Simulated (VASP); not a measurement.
# Ba3PbO (P4mm) in VASP: single point with PBEsol

Aim: the single point of Ba3PbO with PBEsol.

Everything below comes from runs of VASP 6.6.1. Logs are shortened: lines on timing, memory, paths and dates and some standing lists are left out, and cuts for length are marked.

### 1 The cell of the first run

The structure is tetragonal, space group P4mm (No. 99). The conventional cell has a = 5.459 Å, b = 5.459 Å, c = 5.459 Å, α = 90.00°, β = 90.00°, γ = 90.00°. Ba (site symmetry 2mm) has 2 O at 2.74 Å within 3.6 Å. Within 3.3 Å of Ba (site symmetry 4mm) lie 2 O at 2.53 to 2.93 Å. Within 5.1 Å of Pb (site symmetry 4mm) lie 12 Ba at 3.86 Å and 8 O at 4.62 to 4.85 Å. Within 3.3 Å of O (site symmetry 4mm) lie 6 Ba at 2.53 to 2.93 Å.

### 2 Single point, PBEsol (atom 5 (O) moved by (+0.000, -0.200) A along [1 1 0] and z)

Input file INCAR:

```
ALGO     = Normal         # electronic algorithm
EDIFF    = 1E-6           # SCF threshold, eV
ENCUT    = 520            # plane-wave cutoff, eV
GGA      = PS             # functional
ISIF     = 2              # what is computed and relaxed
ISMEAR   = 0              # smearing method
LASPH    = T              # aspherical terms in the spheres
LCHARG   = F              # write CHGCAR
LREAL    = F              # projectors in reciprocal space
LWAVE    = F              # write WAVECAR
NBANDS   = 33             # bands
NELM     = 100            # most SCF steps
PREC     = Accurate       # precision mode
SIGMA    = 0.15           # smearing width, eV
```

Input file KPOINTS:

```
k-points
0
Gamma
  10 10 10
```

Input file POSCAR:

```
Ba3PbO
1.0
    5.4590000000      0.0000000000      0.0000000000
    0.0000000000      5.4590000000      0.0000000000
    0.0000000000      0.0000000000      5.4590000000
Ba Pb O
3 1 1
Direct
    0.0000000000      0.5000000000      0.5000000000
    0.5000000000      0.0000000000      0.5000000000
    0.5000000000      0.5000000000      0.0000000000
    0.0000000000      0.0000000000      0.0000000000
    0.5000000000      0.5000000000      0.4633632533
```

Potentials or basis: VASP PAW PBE potentials, release 64 (Ba_sv, Pb_d, O).

Run with:

```
$ cat potpaw_PBE.64/Ba_sv/POTCAR potpaw_PBE.64/Pb_d/POTCAR potpaw_PBE.64/O/POTCAR > POTCAR
$ mpirun -np 1 vasp_std > vasp.out
```

OUTCAR:

```text
EDIFF = 1E-6
   ENCUT = 520
   GGA = PS
   ISIF = 2
   ISMEAR = 0
   LASPH = T
   LREAL = F
   NELM = 100
   PREC = Accurate

 ion  position               nearest neighbor table
   1  0.000  0.500  0.500-   5 2.74   5 2.74   4 3.86   2 3.86   3 3.86   4 3.86   2 3.86   4 3.86
                             4 3.86   2 3.86   3 3.86   3 3.86   3 3.86   2 3.86
   2  0.500  0.000  0.500-   5 2.74   5 2.74   4 3.86   1 3.86   3 3.86   4 3.86   1 3.86   3 3.86
                             3 3.86   3 3.86   1 3.86   4 3.86   4 3.86   1 3.86
   3  0.500  0.500  0.000-   5 2.53   5 2.93   4 3.86   1 3.86   1 3.86   2 3.86   2 3.86   2 3.86
                             4 3.86   2 3.86   1 3.86   4 3.86   1 3.86   4 3.86
   4  0.000  0.000  0.000-   1 3.86   2 3.86   3 3.86   1 3.86   2 3.86   1 3.86   3 3.86   1 3.86
                             2 3.86   3 3.86   2 3.86   3 3.86
   5  0.500  0.500  0.463-   3 2.53   2 2.74   1 2.74   2 2.74   1 2.74   3 2.93

  LATTYP: Found a simple cubic cell.
 ALAT       =     5.4590000000

  Lattice vectors:

 A1 = (   5.4590000000,   0.0000000000,   0.0000000000)
 A2 = (   0.0000000000,   5.4590000000,   0.0000000000)
 A3 = (   0.0000000000,   0.0000000000,   5.4590000000)

Analysis of symmetry for initial positions (statically):
=====================================================================
 Subroutine PRICEL returns:
 Original cell was already a primitive cell.

 Routine SETGRP: Setting up the symmetry group for a
 simple cubic supercell.

 Subroutine GETGRP returns: Found  8 space group operations
 (whereof  8 operations were pure point group operations)
 out of a pool of 48 trial point group operations.

The static configuration has the point symmetry C_4v.

Analysis of symmetry for dynamics (positions and initial velocities):
=====================================================================
 Subroutine PRICEL returns:
 Original cell was already a primitive cell.

 Routine SETGRP: Setting up the symmetry group for a
 simple cubic supercell.

 Subroutine GETGRP returns: Found  8 space group operations
 (whereof  8 operations were pure point group operations)
 out of a pool of 48 trial point group operations.

The dynamic configuration has the point symmetry C_4v.

 Subroutine INISYM returns: Found  8 space group operations
 (whereof  8 operations are pure point group operations),
 and found     1 'primitive' translations

----------------------------------------------------------------------------------------

                                     Primitive cell

  volume of cell :     162.6819

  direct lattice vectors                    reciprocal lattice vectors
     5.459000000  0.000000000  0.000000000     0.183183733  0.000000000  0.000000000
     0.000000000  5.459000000  0.000000000     0.000000000  0.183183733  0.000000000
     0.000000000  0.000000000  5.459000000     0.000000000  0.000000000  0.183183733

  length of vectors
     5.459000000  5.459000000  5.459000000     0.183183733  0.183183733  0.183183733

  position of ions in fractional coordinates (direct lattice)
     0.000000000  0.500000000  0.500000000
     0.500000000  0.000000000  0.500000000
     0.500000000  0.500000000  0.000000000
     0.000000000  0.000000000  0.000000000
     0.500000000  0.500000000  0.463363253

  ion indices of the primitive-cell ions
   primitive index   ion index
                 1           1
                 2           2
                 3           3
                 4           4
                 5           5

----------------------------------------------------------------------------------------

 KPOINTS: k-points

Automatic generation of k-mesh.
 Grid dimensions read from file:
 generate k-points for:   10   10   10

 Generating k-lattice:

  Cartesian coordinates                     Fractional coordinates (reciprocal lattice)
     0.018318373  0.000000000  0.000000000     0.100000000  0.000000000  0.000000000
     0.000000000  0.018318373  0.000000000     0.000000000  0.100000000  0.000000000
     0.000000000  0.000000000  0.018318373     0.000000000  0.000000000  0.100000000

  Length of vectors
     0.018318373  0.018318373  0.018318373

  Shift w.r.t. Gamma in fractional coordinates (k-lattice)
     0.000000000  0.000000000  0.000000000

 Subroutine IBZKPT returns following result:
 ===========================================

 Found    126 irreducible k-points:

 Following reciprocal coordinates:
            Coordinates               Weight
  0.000000  0.000000  0.000000      1.000000
  0.100000  0.000000  0.000000      4.000000
  0.000000  0.000000  0.100000      2.000000
  0.200000  0.000000  0.000000      4.000000
  0.000000  0.000000  0.200000      2.000000
  0.300000  0.000000  0.000000      4.000000
[... 16 lines left out ...]
  0.500000  0.100000  0.000000      4.000000
  0.000000  0.500000  0.100000      4.000000
 [... further k-points ...]
   k-points           NKPTS =    126   k-points in BZ     NKDIM =    126   number of bands    NBANDS=     33
   number of dos      NEDOS =    301   number of ions     NIONS =      5
   total plane-waves  NPLWV =  74088
   dimension x,y,z NGX =    42 NGY =   42 NGZ =   42
   dimension x,y,z NGXF=    84 NGYF=   84 NGZF=   84
   ions per type =               3   1   1
   NGX,Y,Z   is equivalent  to a cutoff of  12.79, 12.79, 12.79 a.u.
   NGXF,Y,Z  is equivalent  to a cutoff of  25.58, 25.58, 25.58 a.u.
 SYSTEM =  unknown system
   PREC   = accura    normal or accurate (medium, high low for compatibility)
   ISTART =      0    job   : 0-new  1-cont  2-samecut
   ICHARG =      2    charge: 1-file 2-atom 10-const
   ISPIN  =      1    spin polarized calculation?
   LNONCOLLINEAR =      F non collinear calculations
   LSORBIT =      F    spin-orbit coupling
   LASPH  =      T    aspherical Exc in radial PAW
   ENCUT  =  520.0 eV  38.22 Ry    6.18 a.u.  10.15 10.15 10.15*2*pi/ulx,y,z
   NELM   =    100;   NELMIN=  2; NELMDL= -5     # of ELM steps
   EDIFF  = 0.1E-05   stopping-criterion for ELM
   LREAL  =      F    real-space projection
[... 7 lines left out ...]
   TEBEG  =    0.0;   TEEND  =   0.0 temperature during run
   PSTRESS=    0.0 pullay stress
   NELECT =      50.0000    total number of electrons
   NUPDOWN=      -1.0000    fix difference up-down
   EMIN   =  10.00;   EMAX   =-10.00  energy-range for DOS
   EFERMI =   0.00;   METHOD = LEGACY
   ISMEAR =     0;   SIGMA  =   0.15  broadening in eV -4-tet -1-fermi 0-gaus
   EFERMI_NEDOS =   21; number of points for ismear=-14 and -15
   IALGO  =     38    algorithm
   IMIX   =      4    mixing-type and parameters
     AMIX     =   0.40;   BMIX     =  1.00
     AMIX_MAG =   1.60;   BMIX_MAG =  1.00
  volume/ion in A,a.u.               =      32.54       219.57
  Fermi-wavevector in a.u.,A,eV,Ry     =   1.104804  2.087776 16.607148  1.220591
  Thomas-Fermi vector in A             =   2.241282
   LORBIT       =      0    0 simple, 1 ext, 2 COOP (PROOUT), +10 PAW based schemes
   GGA     = PS    functional components
   LHFCALC =     F    Hartree Fock is set to
   AEXX    =    0.0000 exact exchange contribution
   IVDW    =     0    specifies the selected vdW correction
   LEPSILON=     F    determine dielectric tensor
   LRPA    =     F    only Hartree local field effects (RPA)
 non-spin polarized calculation
 Gauss-broadening in eV      SIGMA  =   0.15
  energy-cutoff  :      520.00
  volume of cell :      162.68
 maximum number of plane-waves:      4416
 NGX is ok and might be reduce to    42
   NGX = 21   NGY = 21   NGZ = 21

 number of electron      50.0000002 magnetization

 Free energy of the ion-electron system (eV)
  ---------------------------------------------------
  ext. energy  EPLUGINS =         0.00000000
  ---------------------------------------------------
  free energy    TOTEN  =       -22.61607119 eV

  energy without entropy =      -22.61142641  energy(sigma->0) =      -22.61374880

 E-fermi :   3.7225     XC(G=0):  -9.2792

 val. band max:        3.6946247796   @ k =   0.1000   0.0000   0.0000
 cond. band min:       3.7315935359   @ k =   0.1000   0.1000   0.0000
 fundamental gap:      0.0369687563
 Fermi energy:         3.7224540645

 k-point     1 :       0.0000    0.0000    0.0000
  band No.  band energies     occupation
      1     -24.6853      2.00000
      2     -24.4430      2.00000
      3     -24.3825      2.00000
      4     -13.9984      2.00000
      5     -12.0492      2.00000
      6     -12.0492      2.00000
[... 25 lines left out ...]
     32       6.8588      0.00000
     33       7.2858      0.00000

 k-point     2 :       0.1000    0.0000    0.0000
  band No.  band energies     occupation
      1     -24.6793      2.00000
      2     -24.4472      2.00000
      3     -24.3839      2.00000
      4     -14.0213      2.00000
      5     -12.0505      2.00000
      6     -12.0502      2.00000
[... 25 lines left out ...]
     32       6.9489      0.00000
     33       7.3228      0.00000

 k-point     3 :       0.0000    0.0000    0.1000
  band No.  band energies     occupation
      1     -24.6802      2.00000
      2     -24.4429      2.00000
      3     -24.3873      2.00000
      4     -14.0218      2.00000
      5     -12.0505      2.00000
      6     -12.0505      2.00000
[... 25 lines left out ...]
     32       6.9593      0.00000
     33       7.2783      0.00000

 k-point     4 :       0.2000    0.0000    0.0000
  band No.  band energies     occupation
      1     -24.6623      2.00000
      2     -24.4604      2.00000
      3     -24.3869      2.00000
      4     -14.0790      2.00000
      5     -12.0538      2.00000
      6     -12.0535      2.00000
[... 25 lines left out ...]
     32       6.8383      0.00000
     33       7.1409      0.00000

 k-point     5 :       0.0000    0.0000    0.2000
  band No.  band energies     occupation
      1     -24.6662      2.00000
      2     -24.4427      2.00000
      3     -24.4007      2.00000
      4     -14.0806      2.00000
      5     -12.0540      2.00000
      6     -12.0540      2.00000
[... 604 lines left out ...]
 k-point    22 :       0.1000    0.0000    0.4000
  band No.  band energies     occupation
      1     -24.6230      2.00000
      2     -24.4463      2.00000
      3     -24.4376      2.00000
      4     -14.2255      2.00000
      5     -12.0614      2.00000
      6     -12.0605      2.00000
[... 25 lines left out ...]
     32       6.5770      0.00000
     33       7.4740      0.00000

 k-point    23 :       0.5000    0.1000    0.0000
  band No.  band energies     occupation
      1     -24.5849      2.00000
      2     -24.5264      2.00000
      3     -24.3954      2.00000
      4     -14.2404      2.00000
      5     -12.0624      2.00000
      6     -12.0608      2.00000
[... 25 lines left out ...]
     32       6.6082      0.00000
     33       6.9624      0.00000

 k-point    24 :       0.0000    0.5000    0.1000
  band No.  band energies     occupation
      1     -24.5851      2.00000
      2     -24.5264      2.00000
      3     -24.3952      2.00000
      4     -14.2413      2.00000
      5     -12.0620      2.00000
      6     -12.0612      2.00000
[... 25 lines left out ...]
     32       6.6857      0.00000
     33       6.9790      0.00000

 [... further k-points ...]
[... 5 lines left out ...]
  --------------------------------------------------------------------------------------
  -------------------------------------------------------------------------------------
  Total       -0.2244797     -0.2244797      0.4444749      0.0000000      0.0000000      0.0000000
  in kB       -2.2107941     -2.2107941      4.3774232      0.0000000      0.0000000      0.0000000
  external PRESSURE =      -0.0147217 kB  Pullay stress =       0.0000000 kB

 VOLUME and BASIS-vectors are now :
 -----------------------------------------------------------------------------
  energy-cutoff  :      520.00
  volume of cell :      162.68
      direct lattice vectors                 reciprocal lattice vectors
     5.459000000  0.000000000  0.000000000     0.183183733  0.000000000  0.000000000
     0.000000000  5.459000000  0.000000000     0.000000000  0.183183733  0.000000000
     0.000000000  0.000000000  5.459000000     0.000000000  0.000000000  0.183183733

 POSITION                                       TOTAL-FORCE (eV/Angst)
 -----------------------------------------------------------------------------------
      0.00000      2.72950      2.72950         0.000000     -0.000000     -0.092427
      2.72950      0.00000      2.72950         0.000000     -0.000000     -0.092427
      2.72950      2.72950      0.00000         0.000000     -0.000000     -0.190560
      0.00000      0.00000      0.00000         0.000000     -0.000000     -0.050020
      2.72950      2.72950      2.52950         0.000000      0.000000      0.425435
 -----------------------------------------------------------------------------------
    total drift:                                0.000000      0.000000     -0.000327

  FREE ENERGIE OF THE ION-ELECTRON SYSTEM (eV)
  ---------------------------------------------------
  free  energy   TOTEN  =       -22.6160711865 eV

  energy  without entropy=      -22.6114264132  energy(sigma->0) =      -22.61374880
```

It took 4.9 min on 1 thread of Intel Xeon 6975P-C (Granite Rapids), shared host; peak memory 0.7 GiB.

Results:

| Item | Value |
| --- | --- |
| Free energy | -22.6161 eV |
| Pressure | 0.0 GPa |
| Largest force | 0.425 eV/Å |
| Band gap on the k mesh | zero (bands 25 and 26 overlap by 0.07 eV) |

Forces in eV/Å, atoms in the order of the input:
```
Ba   0.000  0.000 -0.092
Ba   0.000  0.000 -0.092
Ba   0.000  0.000 -0.191
Pb   0.000  0.000 -0.050
O    0.000  0.000  0.425
```

Caveat: the cell differs from its parent crystal (atom 5 (O) moved by (+0.000, -0.200) A along [1 1 0] and z); the PAW data sets were made with another functional, which shifts forces and pressure a little; spin-orbit coupling is left out, which moves the levels of the heavy elements.

The gap in the log of VASP goes by the Fermi energy; the results here count the filled bands.